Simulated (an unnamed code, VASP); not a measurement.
# BN in two plane-wave programs, part 2 of 2

One calculation is typed for both programs; each brings its own data sets. How far apart do they land? The cell is taken from a series of runs on this material, whose earlier steps may have relaxed, scaled, displaced or heated it; both programs get it as it stands.

VASP 6.6.1 and the unnamed code.

So far: The structure; the unnamed code: zone-centre phonons, PBE.

## 3. VASP: zone-centre phonons, PBE

Level of this step: PBE; plane waves and PAW (B, N) (VASP).

The same cell, functional and mesh now go to VASP, with its own data sets.

Lines of VASP's logs that name or quote its potential files are left out.

Contents of INCAR:

```
SYSTEM = BN
PREC = Accurate
ENCUT = 600
EDIFF = 1E-08
NELM = 120
ISMEAR = 0
SIGMA = 0.01
LREAL = .FALSE.
ALGO = Normal
GGA = PE
NBANDS = 10
LORBIT = 11
LWAVE = .FALSE.
LCHARG = .FALSE.
ISIF = 2
IBRION = 8
LEPSILON = .TRUE.
LASPH = .TRUE.
GGA_COMPAT = .FALSE.
EFERMI = MIDGAP
KPAR = 2
```

Contents of POSCAR:

```
BN
1.0
    0.0000000000      1.8153560232      1.7939224001
    1.8153560232      0.0000000000      1.7939224001
    1.8153560232      1.8153560232      0.0000000000
B N
1 1
Direct
    0.0000000000      0.0000000000      0.0000000000
    0.2500000000      0.2500000000      0.2500000000
```

Contents of KPOINTS:

```
Automatic mesh
0
Gamma
12 12 12
0 0 0
```

PAW data sets: B and N (PBE family, release 64).

Command:

```console
$ mpirun -np 2 vasp_std
```

Numbers of over 12 decimals in the logs are rounded to 6 here.

The log of the run:

```text
[banner, memory and clock lines left out]
running    2 mpi-ranks, on    1 nodes
 distrk:  each k-point on    1 cores,    2 groups
 distr:  one band on    1 cores,    1 groups

 POSCAR found type information on POSCAR B N
 POSCAR found :  2 types and       2 ions
 LDA part: xc-table for (Slater+PW92), standard interpolation
 POSCAR, INCAR and KPOINTS ok, starting setup
 FFT: planning ... GRIDC
 FFT: planning ... GRID_SOFT
 FFT: planning ... GRID
 WAVECAR not read
 entering main loop
       N       E                     dE             d eps       ncg     rms          rms(c)
DAV:   1     0.150885920346E+02    0.15089E+02   -0.54760E+03  3308   0.891E+02
DAV:   2    -0.177776039598E+02   -0.32866E+02   -0.31781E+02  3902   0.198E+02
DAV:   3    -0.184146501887E+02   -0.63705E+00   -0.63591E+00  3854   0.241E+01
DAV:   4    -0.184155987260E+02   -0.94854E-03   -0.94850E-03  3594   0.998E-01
DAV:   5    -0.184155996613E+02   -0.93532E-06   -0.93532E-06  3776   0.325E-02    0.668E+00
DAV:   6    -0.175377494807E+02    0.87785E+00   -0.30466E+00  4152   0.115E+01    0.325E+00
DAV:   7    -0.174656516677E+02    0.72098E-01   -0.95656E-02  3594   0.278E+00    0.189E+00
DAV:   8    -0.174513175081E+02    0.14334E-01   -0.37636E-02  3718   0.153E+00    0.195E-01
DAV:   9    -0.174515317633E+02   -0.21426E-03   -0.80906E-04  3492   0.270E-01    0.782E-02
DAV:  10    -0.174516099213E+02   -0.78158E-04   -0.11414E-04  3574   0.103E-01    0.151E-02
DAV:  11    -0.174516149245E+02   -0.50032E-05   -0.86402E-06  3816   0.259E-02    0.935E-03
DAV:  12    -0.174516149599E+02   -0.35398E-07   -0.16097E-06  3716   0.976E-03    0.641E-04
DAV:  13    -0.174516149589E+02    0.10065E-08   -0.26531E-08  3652   0.171E-03
   1 F= -.17451615E+02 E0= -.17451615E+02  d E =0.000000E+00
 Linear response reoptimize wavefunctions to high precision
DAV:   1    -0.174516149764E+02   -0.17491E-07   -0.27974E-09  3570   0.486E-04
DAV:   2    -0.174516149764E+02    0.52296E-11   -0.11169E-11  1972   0.401E-05
 Linear response G [H, r] |phi>, progress :
  Direction:   1
       N       E                     dE             d eps       ncg     rms
RMM:   1    -0.342937867047E+02   -0.34294E+02   -0.60780E-01  7558   0.542E+01
RMM:   2    -0.306037911954E+02    0.36900E+01    0.31406E-01  5182   0.112E+01
RMM:   3    -0.307443139610E+02   -0.14052E+00    0.48091E-02  5494   0.518E-01
RMM:   4    -0.307492787418E+02   -0.49648E-02    0.26600E-03  5789   0.337E-02
RMM:   5    -0.307495318054E+02   -0.25306E-03    0.14831E-04  5657   0.292E-03
RMM:   6    -0.307495456234E+02   -0.13818E-04    0.10332E-05  5000   0.484E-04
RMM:   7    -0.307495466749E+02   -0.10515E-05   -0.20768E-07  4169   0.312E-04
RMM:   8    -0.307495466794E+02   -0.45620E-08   -0.20793E-07  4005   0.302E-04
RMM:   9    -0.307495466792E+02    0.17997E-09   -0.19915E-07  3948   0.302E-04
RMM:  10    -0.307495466735E+02    0.57613E-08   -0.78122E-08  3537   0.302E-04
 Linear response G [H, r] |phi>, progress :
  Direction:   2
       N       E                     dE             d eps       ncg     rms
RMM:   1    -0.293401741541E+02   -0.29340E+02    0.30991E+01  7402   0.526E+01
RMM:   2    -0.281754747150E+02    0.11647E+01    0.47786E-01  5165   0.101E+01
RMM:   3    -0.283140952127E+02   -0.13862E+00    0.47380E-02  5471   0.494E-01
RMM:   4    -0.283189998547E+02   -0.49046E-02    0.26229E-03  5854   0.328E-02
RMM:   5    -0.283192496951E+02   -0.24984E-03    0.14379E-04  5664   0.295E-03
RMM:   6    -0.283192633273E+02   -0.13632E-04    0.76899E-06  5006   0.482E-04
RMM:   7    -0.283192642069E+02   -0.87962E-06   -0.10851E-06  4159   0.304E-04
RMM:   8    -0.283192642081E+02   -0.11889E-08   -0.11179E-06  4058   0.292E-04
RMM:   9    -0.283192642083E+02   -0.16614E-09   -0.11309E-06  3989   0.292E-04
RMM:  10    -0.283192642138E+02   -0.55805E-08   -0.12533E-06  3572   0.292E-04
 Linear response G [H, r] |phi>, progress :
  Direction:   3
       N       E                     dE             d eps       ncg     rms
RMM:   1    -0.318504795319E+02   -0.31850E+02    0.15937E+01  7344   0.535E+01
RMM:   2    -0.295328795097E+02    0.23176E+01   -0.97900E-01  5148   0.107E+01
RMM:   3    -0.295403310193E+02   -0.74515E-02   -0.28174E-03  5452   0.510E-01
RMM:   4    -0.295404775584E+02   -0.14654E-03    0.51765E-05  5801   0.337E-02
RMM:   5    -0.295404844076E+02   -0.68492E-05    0.35950E-06  5598   0.303E-03
RMM:   6    -0.295404847934E+02   -0.38577E-06   -0.31278E-08  4969   0.541E-04
RMM:   7    -0.295404848252E+02   -0.31852E-07   -0.37572E-07  4083   0.358E-04
RMM:   8    -0.295404848245E+02    0.74676E-09   -0.36646E-07  3989   0.347E-04
RMM:   9    -0.295404848346E+02   -0.10131E-07   -0.51549E-07  3736   0.347E-04
RMM:  10    -0.295404848348E+02   -0.16485E-09    0.10284E-07  3430   0.346E-04
 Linear response to external field (no local field effect), progress :
  Direction:   1
       N       E                     dE             d eps       ncg     rms          rms(c)
[...]
Direction:   2
       N       E                     dE             d eps       ncg     rms          rms(c)
RMM:   1    -0.108726610223E+00   -0.10873E+00   -0.31975E-01  7324   0.196E+00
RMM:   2    -0.109302513609E+00   -0.57590E-03   -0.36642E-04  5257   0.186E-01
RMM:   3    -0.109303852698E+00   -0.13391E-05   -0.76140E-07  5382   0.791E-03
[...]
dielectric tensor                  component  2 :     0.421     4.627     0.028
 Linear response to external field, progress :
  Direction:   3
       N       E                     dE             d eps       ncg     rms          rms(c)
RMM:   1    -0.119007298371E+00   -0.11901E+00   -0.35894E-01 12437   0.202E+00
RMM:   2    -0.119654565113E+00   -0.64727E-03   -0.41186E-04  9040   0.192E-01    0.587E-01
RMM:   3    -0.118907695841E+00    0.74687E-03   -0.89908E-04  9186   0.233E-01    0.354E-01
RMM:   4    -0.125228887184E+00   -0.63212E-02   -0.13139E-03  9225   0.290E-01    0.456E-02
RMM:   5    -0.126139575354E+00   -0.91069E-03   -0.22808E-05  9268   0.414E-02    0.444E-03
RMM:   6    -0.126171572366E+00   -0.31997E-04   -0.14440E-07  9465   0.379E-03    0.245E-03
RMM:   7    -0.126198092073E+00   -0.26520E-04   -0.11908E-07  9302   0.350E-03    0.149E-04
RMM:   8    -0.126198661876E+00   -0.56980E-06   -0.23056E-10  8290   0.111E-04    0.470E-05
RMM:   9    -0.126198665346E+00   -0.34707E-08   -0.18187E-10  7790   0.102E-04    0.549E-06
 change of polarisation eV/A/(eV/A) component  3 :     0.065     0.008     0.233
 dielectric tensor                  component  3 :     1.000     0.126     4.571
 Linear response DOF=           4
 Linear response progress:
  Degree of freedom:   1/  4
       N       E                     dE             d eps       ncg     rms          rms(c)
RMM:   1    -0.412289230573E-01   -0.41229E-01   -0.25035E-02 24299   0.144E+00
RMM:   2    -0.358399473240E-01    0.53890E-02   -0.89401E-04 14654   0.334E-01    0.137E-01
RMM:   3    -0.358296118429E-01    0.10335E-04   -0.70692E-05 15413   0.730E-02    0.779E-02
RMM:   4    -0.360894771276E-01   -0.25987E-03   -0.11091E-04 15438   0.859E-02    0.760E-03
RMM:   5    -0.360689009978E-01    0.20576E-04   -0.10229E-06 15749   0.108E-02    0.114E-03
RMM:   6    -0.360639023208E-01    0.49987E-05   -0.11789E-08 15882   0.124E-03    0.462E-04
RMM:   7    -0.360606220514E-01    0.32803E-05   -0.24605E-08 16000   0.790E-04    0.697E-05
RMM:   8    -0.360606931514E-01   -0.71100E-07   -0.27526E-08 16114   0.845E-05    0.100E-05
RMM:   9    -0.360606470658E-01    0.46086E-07   -0.32294E-08 16458   0.257E-05    0.243E-06
RMM:  10    -0.360606467168E-01    0.34903E-09   -0.31649E-08 14637   0.168E-05    0.382E-07
 first order change of Fermi-energy  -0.51685E-04
 force on displaced ion       1 direction 1 : -24.070   0.000  -0.000
 Born effective charge ion    1 direction 1 :   1.920   0.000   0.000
 Linear response progress:
  Degree of freedom:   2/  4
       N       E                     dE             d eps       ncg     rms          rms(c)
RMM:   1    -0.402968505203E-01   -0.40297E-01   -0.20785E-02 13833   0.142E+00
RMM:   2    -0.356690664494E-01    0.46278E-02   -0.85872E-04  8606   0.324E-01    0.135E-01
RMM:   3    -0.356578360814E-01    0.11230E-04   -0.71609E-05  8979   0.714E-02    0.770E-02
RMM:   4    -0.359089395759E-01   -0.25110E-03   -0.10560E-04  8989   0.847E-02    0.732E-03
RMM:   5    -0.358867649118E-01    0.22175E-04   -0.10694E-06  9201   0.106E-02    0.111E-03
RMM:   6    -0.358817513800E-01    0.50135E-05   -0.65031E-09  9253   0.123E-03    0.445E-04
RMM:   7    -0.358786037939E-01    0.31476E-05   -0.54000E-09  9330   0.763E-04    0.691E-05
RMM:   8    -0.358786697228E-01   -0.65929E-07   -0.15848E-09  9414   0.902E-05    0.935E-06
RMM:   9    -0.358786272209E-01    0.42502E-07   -0.19870E-09  9634   0.292E-05    0.247E-06
RMM:  10    -0.358786274170E-01   -0.19609E-09   -0.22808E-09  8543   0.205E-05    0.509E-07
 first order change of Fermi-energy   0.85844E-04
 force on displaced ion       1 direction 3 :  -0.000  -0.000 -24.397
 Born effective charge ion    1 direction 3 :   0.000   0.000   1.887
 Linear response progress:
  Degree of freedom:   3/  4
       N       E                     dE             d eps       ncg     rms          rms(c)
RMM:   1    -0.232076480746E+00   -0.23208E+00    0.12777E-01 20041   0.337E+00
RMM:   2    -0.227227145258E+00    0.48493E-02   -0.24388E-03 14468   0.546E-01    0.222E-01
RMM:   3    -0.228371240601E+00   -0.11441E-02   -0.38409E-04 14167   0.159E-01    0.121E-01
RMM:   4    -0.230536827943E+00   -0.21656E-02   -0.37122E-04 13710   0.157E-01    0.246E-02
RMM:   5    -0.230604479779E+00   -0.67652E-04   -0.75191E-06 15923   0.307E-02    0.150E-03
RMM:   6    -0.230616473869E+00   -0.11994E-04   -0.10657E-07 15464   0.193E-03    0.586E-04
RMM:   7    -0.230611240823E+00    0.52330E-05   -0.34208E-08 16036   0.809E-04    0.578E-05
RMM:   8    -0.230611515768E+00   -0.27494E-06   -0.20870E-08 14975   0.908E-05    0.298E-05
RMM:   9    -0.230611392515E+00    0.12325E-06   -0.19450E-08 16203   0.783E-05    0.311E-06
RMM:  10    -0.230611405759E+00   -0.13244E-07   -0.19152E-08 15233   0.357E-05    0.795E-07
RMM:  11    -0.230611410284E+00   -0.45250E-08   -0.20452E-08 14198   0.345E-05    0.958E-08
 first order change of Fermi-energy   0.80890E-04
 force on displaced ion       2 direction 1 : -24.074   0.000  -0.000
 Born effective charge ion    2 direction 1 :  -1.919   0.000   0.000
 Linear response progress:
  Degree of freedom:   4/  4
       N       E                     dE             d eps       ncg     rms          rms(c)
RMM:   1    -0.231943440426E+00   -0.23194E+00    0.12396E-01 11614   0.335E+00
RMM:   2    -0.227247399184E+00    0.46960E-02   -0.24198E-03  8566   0.541E-01    0.220E-01
RMM:   3    -0.228399300615E+00   -0.11519E-02   -0.36978E-04  8284   0.157E-01    0.120E-01
RMM:   4    -0.230556921459E+00   -0.21576E-02   -0.35630E-04  7978   0.155E-01    0.246E-02
RMM:   5    -0.230630556421E+00   -0.73635E-04   -0.74481E-06  9285   0.303E-02    0.149E-03
RMM:   6    -0.230641636149E+00   -0.11080E-04   -0.66277E-08  9017   0.188E-03    0.582E-04
RMM:   7    -0.230636410675E+00    0.52255E-05   -0.19387E-08  9350   0.816E-04    0.572E-05
RMM:   8    -0.230636690201E+00   -0.27953E-06   -0.13218E-08  8796   0.989E-05    0.291E-05
RMM:   9    -0.230636579345E+00    0.11086E-06   -0.13304E-08  9491   0.847E-05    0.308E-06
RMM:  10    -0.230636590008E+00   -0.10663E-07   -0.12441E-08  8959   0.430E-05    0.115E-06
RMM:  11    -0.230636597852E+00   -0.78440E-08    0.15438E-08  8371   0.425E-05    0.193E-07
 first order change of Fermi-energy   0.91746E-03
 force on displaced ion       2 direction 3 :  -0.000  -0.000 -24.395
 Born effective charge ion    2 direction 3 :   0.000   0.000  -1.886
 Born effective charges drift removed
 Linear response finished
```

Parts of OUTCAR (step 3):

```text
ion  position               nearest neighbor table
   1  0.000  0.000  0.000-   2 1.57   2 1.57   2 1.57   2 1.57
   2  0.250  0.250  0.250-   1 1.57   1 1.57   1 1.57   1 1.57

  LATTYP: Found a body centered tetragonal cell.
 ALAT       =     2.5673011085
 C/A-ratio  =     1.3975161652

 Subroutine GETGRP returns: Found  8 space group operations
 (whereof  8 operations were pure point group operations)

The static configuration has the point symmetry D_2d.

 Found    163 irreducible k-points:

   k-points           NKPTS =    163   k-points in BZ     NKDIM =    163   number of bands    NBANDS=     10

   dimension x,y,z NGX =    20 NGY =   20 NGZ =   24
   dimension x,y,z NGXF=    40 NGYF=   40 NGZF=   48

   ENCUT  =  600.0 eV  44.10 Ry    6.64 a.u.   5.10  5.10  5.13*2*pi/ulx,y,z

   NELECT =       8.0000    total number of electrons

 k-points in reciprocal lattice and weights: Automatic mesh
   0.00000000  0.00000000  0.00000000       0.001
   0.08333333  0.00000000  0.00000000       0.005
   0.16666667  0.00000000  0.00000000       0.005
   0.25000000  0.00000000  0.00000000       0.005
   0.33333333  0.00000000  0.00000000       0.005
   0.41666667  0.00000000  0.00000000       0.005
   0.50000000  0.00000000  0.00000000       0.002
   0.08333333  0.08333333  0.00000000       0.001
   0.16666667  0.08333333  0.00000000       0.005
[...]
-0.33333333  0.16666667  0.50000000       0.002
  -0.25000000  0.25000000  0.50000000       0.001

 average (electrostatic) potential at core
       1 -24.4890       2 -60.4031

  Total        0.0132011      0.0132011      0.5429910      0.0000000      0.0000000      0.0000000
  in kB        1.7888117      1.7888117     73.5776586      0.0000000      0.0000000      0.0000000
  external PRESSURE =      25.7184273 kB  Pullay stress =       0.0000000 kB

  energy-cutoff  :      600.00
  volume of cell :       11.82
      direct lattice vectors                 reciprocal lattice vectors
     0.000000000  1.815356023  1.793922400    -0.275428067  0.275428067  0.278718856
     1.815356023  0.000000000  1.793922400     0.275428067 -0.275428067  0.278718856
     1.815356023  1.815356023  0.000000000     0.275428067  0.275428067 -0.278718856

 POSITION                                       TOTAL-FORCE (eV/Angst)
 -----------------------------------------------------------------------------------
      0.00000      0.00000      0.00000         0.000000     -0.000000      0.000000
      0.90768      0.90768      0.89696        -0.000000      0.000000     -0.000000
 -----------------------------------------------------------------------------------
    total drift:                                0.000001      0.000001     -0.000002

 MACROSCOPIC STATIC DIELECTRIC TENSOR (including local field effects in DFT)
 ------------------------------------------------------
           4.626540     0.000000     0.000000
           0.000000     4.626540     0.000000
          -0.000000    -0.000000     4.570727
 ------------------------------------------------------

 PIEZOELECTRIC TENSOR (including local field effects)  for field in x, y, z        (C/m^2)
          XX          YY          ZZ          XY          YZ          ZX
  --------------------------------------------------------------------------------
  x     0.00000     0.00000     0.00000     0.00000    -1.03722     0.00000
  y     0.00000     0.00000     0.00000     0.00000     0.00000    -1.03722
  z     0.00000     0.00000     0.00000    -1.04132     0.00000     0.00000

 BORN EFFECTIVE CHARGES (including local field effects) (in |e|, cummulative output)
 ---------------------------------------------------------------------------------
 ion    1
    1     1.91923     0.00000     0.00000
    2     0.00000     1.91923     0.00000
    3     0.00000     0.00000     1.88647
 ion    2
    1    -1.91923     0.00000     0.00000
    2     0.00000    -1.91923     0.00000
    3     0.00000     0.00000    -1.88647

 Eigenvectors and eigenvalues of the dynamical matrix
 ----------------------------------------------------

   1 f  =   31.262994 THz   196.431182 2PiTHz 1042.821220 cm-1   129.293295 meV
             X         Y         Z           dx          dy          dz
      0.000000  0.000000  0.000000     0.000000    0.000000    0.751198
      0.907678  0.907678  0.896961     0.000000    0.000000   -0.660077

   2 f  =   31.054207 THz   195.119338 2PiTHz 1035.856849 cm-1   128.429823 meV
             X         Y         Z           dx          dy          dz
      0.000000  0.000000  0.000000     0.751158    0.000000    0.000000
      0.907678  0.907678  0.896961    -0.660123    0.000000    0.000000

   3 f  =   31.054207 THz   195.119338 2PiTHz 1035.856849 cm-1   128.429823 meV
             X         Y         Z           dx          dy          dz
      0.000000  0.000000  0.000000     0.000000    0.751158    0.000000
      0.907678  0.907678  0.896961     0.000000   -0.660123    0.000000

   4 f/i=    0.000483 THz     0.003037 2PiTHz    0.016122 cm-1     0.001999 meV
             X         Y         Z           dx          dy          dz
      0.000000  0.000000  0.000000     0.000000    0.000000   -0.660077
      0.907678  0.907678  0.896961     0.000000    0.000000   -0.751198

   5 f/i=    0.001428 THz     0.008972 2PiTHz    0.047629 cm-1     0.005905 meV
             X         Y         Z           dx          dy          dz
      0.000000  0.000000  0.000000     0.000000   -0.660123    0.000000
      0.907678  0.907678  0.896961     0.000000   -0.751158    0.000000

   6 f/i=    0.001428 THz     0.008972 2PiTHz    0.047629 cm-1     0.005905 meV
             X         Y         Z           dx          dy          dz
      0.000000  0.000000  0.000000    -0.660123    0.000000    0.000000
      0.907678  0.907678  0.896961    -0.751158    0.000000    0.000000

 MACROSCOPIC STATIC DIELECTRIC TENSOR IONIC CONTRIBUTION
 ------------------------------------------------------
           2.341824     0.000000     0.000000
           0.000000     2.341824    -0.000000
           0.000000    -0.000000     2.232484
 ------------------------------------------------------

 ELASTIC MODULI CONTR FROM IONIC RELAXATION (kBar)
 Direction    XX          YY          ZZ          XY          YZ          ZX
 --------------------------------------------------------------------------------
 XX           0.0000      0.0000      0.0000      0.0000      0.0000      0.0000
 YY           0.0000      0.0000      0.0000      0.0000      0.0000      0.0000
 ZZ           0.0000      0.0000      0.0000      0.0000      0.0000      0.0000
 XY           0.0000      0.0000      0.0000    -17.5505     -0.0000      0.0000
 YZ           0.0000      0.0000      0.0000     -0.0000    -13.4746     -0.0000
 ZX           0.0000      0.0000      0.0000      0.0000     -0.0000    -16.2218
 --------------------------------------------------------------------------------

 PIEZOELECTRIC TENSOR IONIC CONTR  for field in x, y, z        (C/m^2)
          XX          YY          ZZ          XY          YZ          ZX
  --------------------------------------------------------------------------------
  x     0.00000     0.00000     0.00000     0.00000     0.16715     0.00000
  y     0.00000     0.00000     0.00000    -0.00000     0.00000     0.18340
  z     0.00000     0.00000     0.00000     0.18626     0.00000    -0.00000
```

## 4. Comparison

Known differences besides the potentials themselves: fixed occupations in the unnamed code, narrow Gaussian smearing in VASP; the cutoff is 420 eV in the unnamed code and 600 eV in VASP. Total energies have different zeros and are not compared.

Both answers:

```
                                    quantity  unnamed   VASP  difference
                                       ε∞ xx    4.63    4.63     +0.03 %
                                       ε∞ yy    4.63    4.63     +0.03 %
                                       ε∞ zz    4.57    4.57     +0.03 %
Born charge of B1 (mean of the diagonal) (e)    1.91    1.91        0.00
Born charge of N2 (mean of the diagonal) (e)   -1.91   -1.91        0.00
                  optical mode 1 to 2 (cm⁻¹)  1030.8  1035.9     -0.49 %
                       optical mode 3 (cm⁻¹)  1038.0  1042.8     -0.46 %
```

Modes are paired by rising frequency, not by their patterns, so a pair may set unlike modes beside each other; they are those without the splitting of longitudinal modes.

## 5. Results

| Property | Result |
| --- | --- |
| r.m.s. difference of the optical zone-centre modes, each program's sorted by frequency (zone-centre phonons, PBE) | 5.0 cm⁻¹ |

**Reading.** The r.m.s. difference of the optical zone-centre modes, each program's sorted by frequency is 5.0 cm⁻¹ (zone-centre phonons, PBE). How closely two codes agree says nothing of how well the functional describes the real material.

[Lines on the potential files, build, host, timing and source positions are cut from VASP's logs without a mark.]

[Logs are printed without paths, hosts, clocks, repeated set-up lines and the standing remarks that a program may print on its own settings, such as how far it seeks lower states.]

[Hosts, paths, dates, database ids (printed as entryN), source tags and the programs' standing remarks are cut or masked in the printed files.]

[VASP runs that did not converge can be left out without a line of their own.]
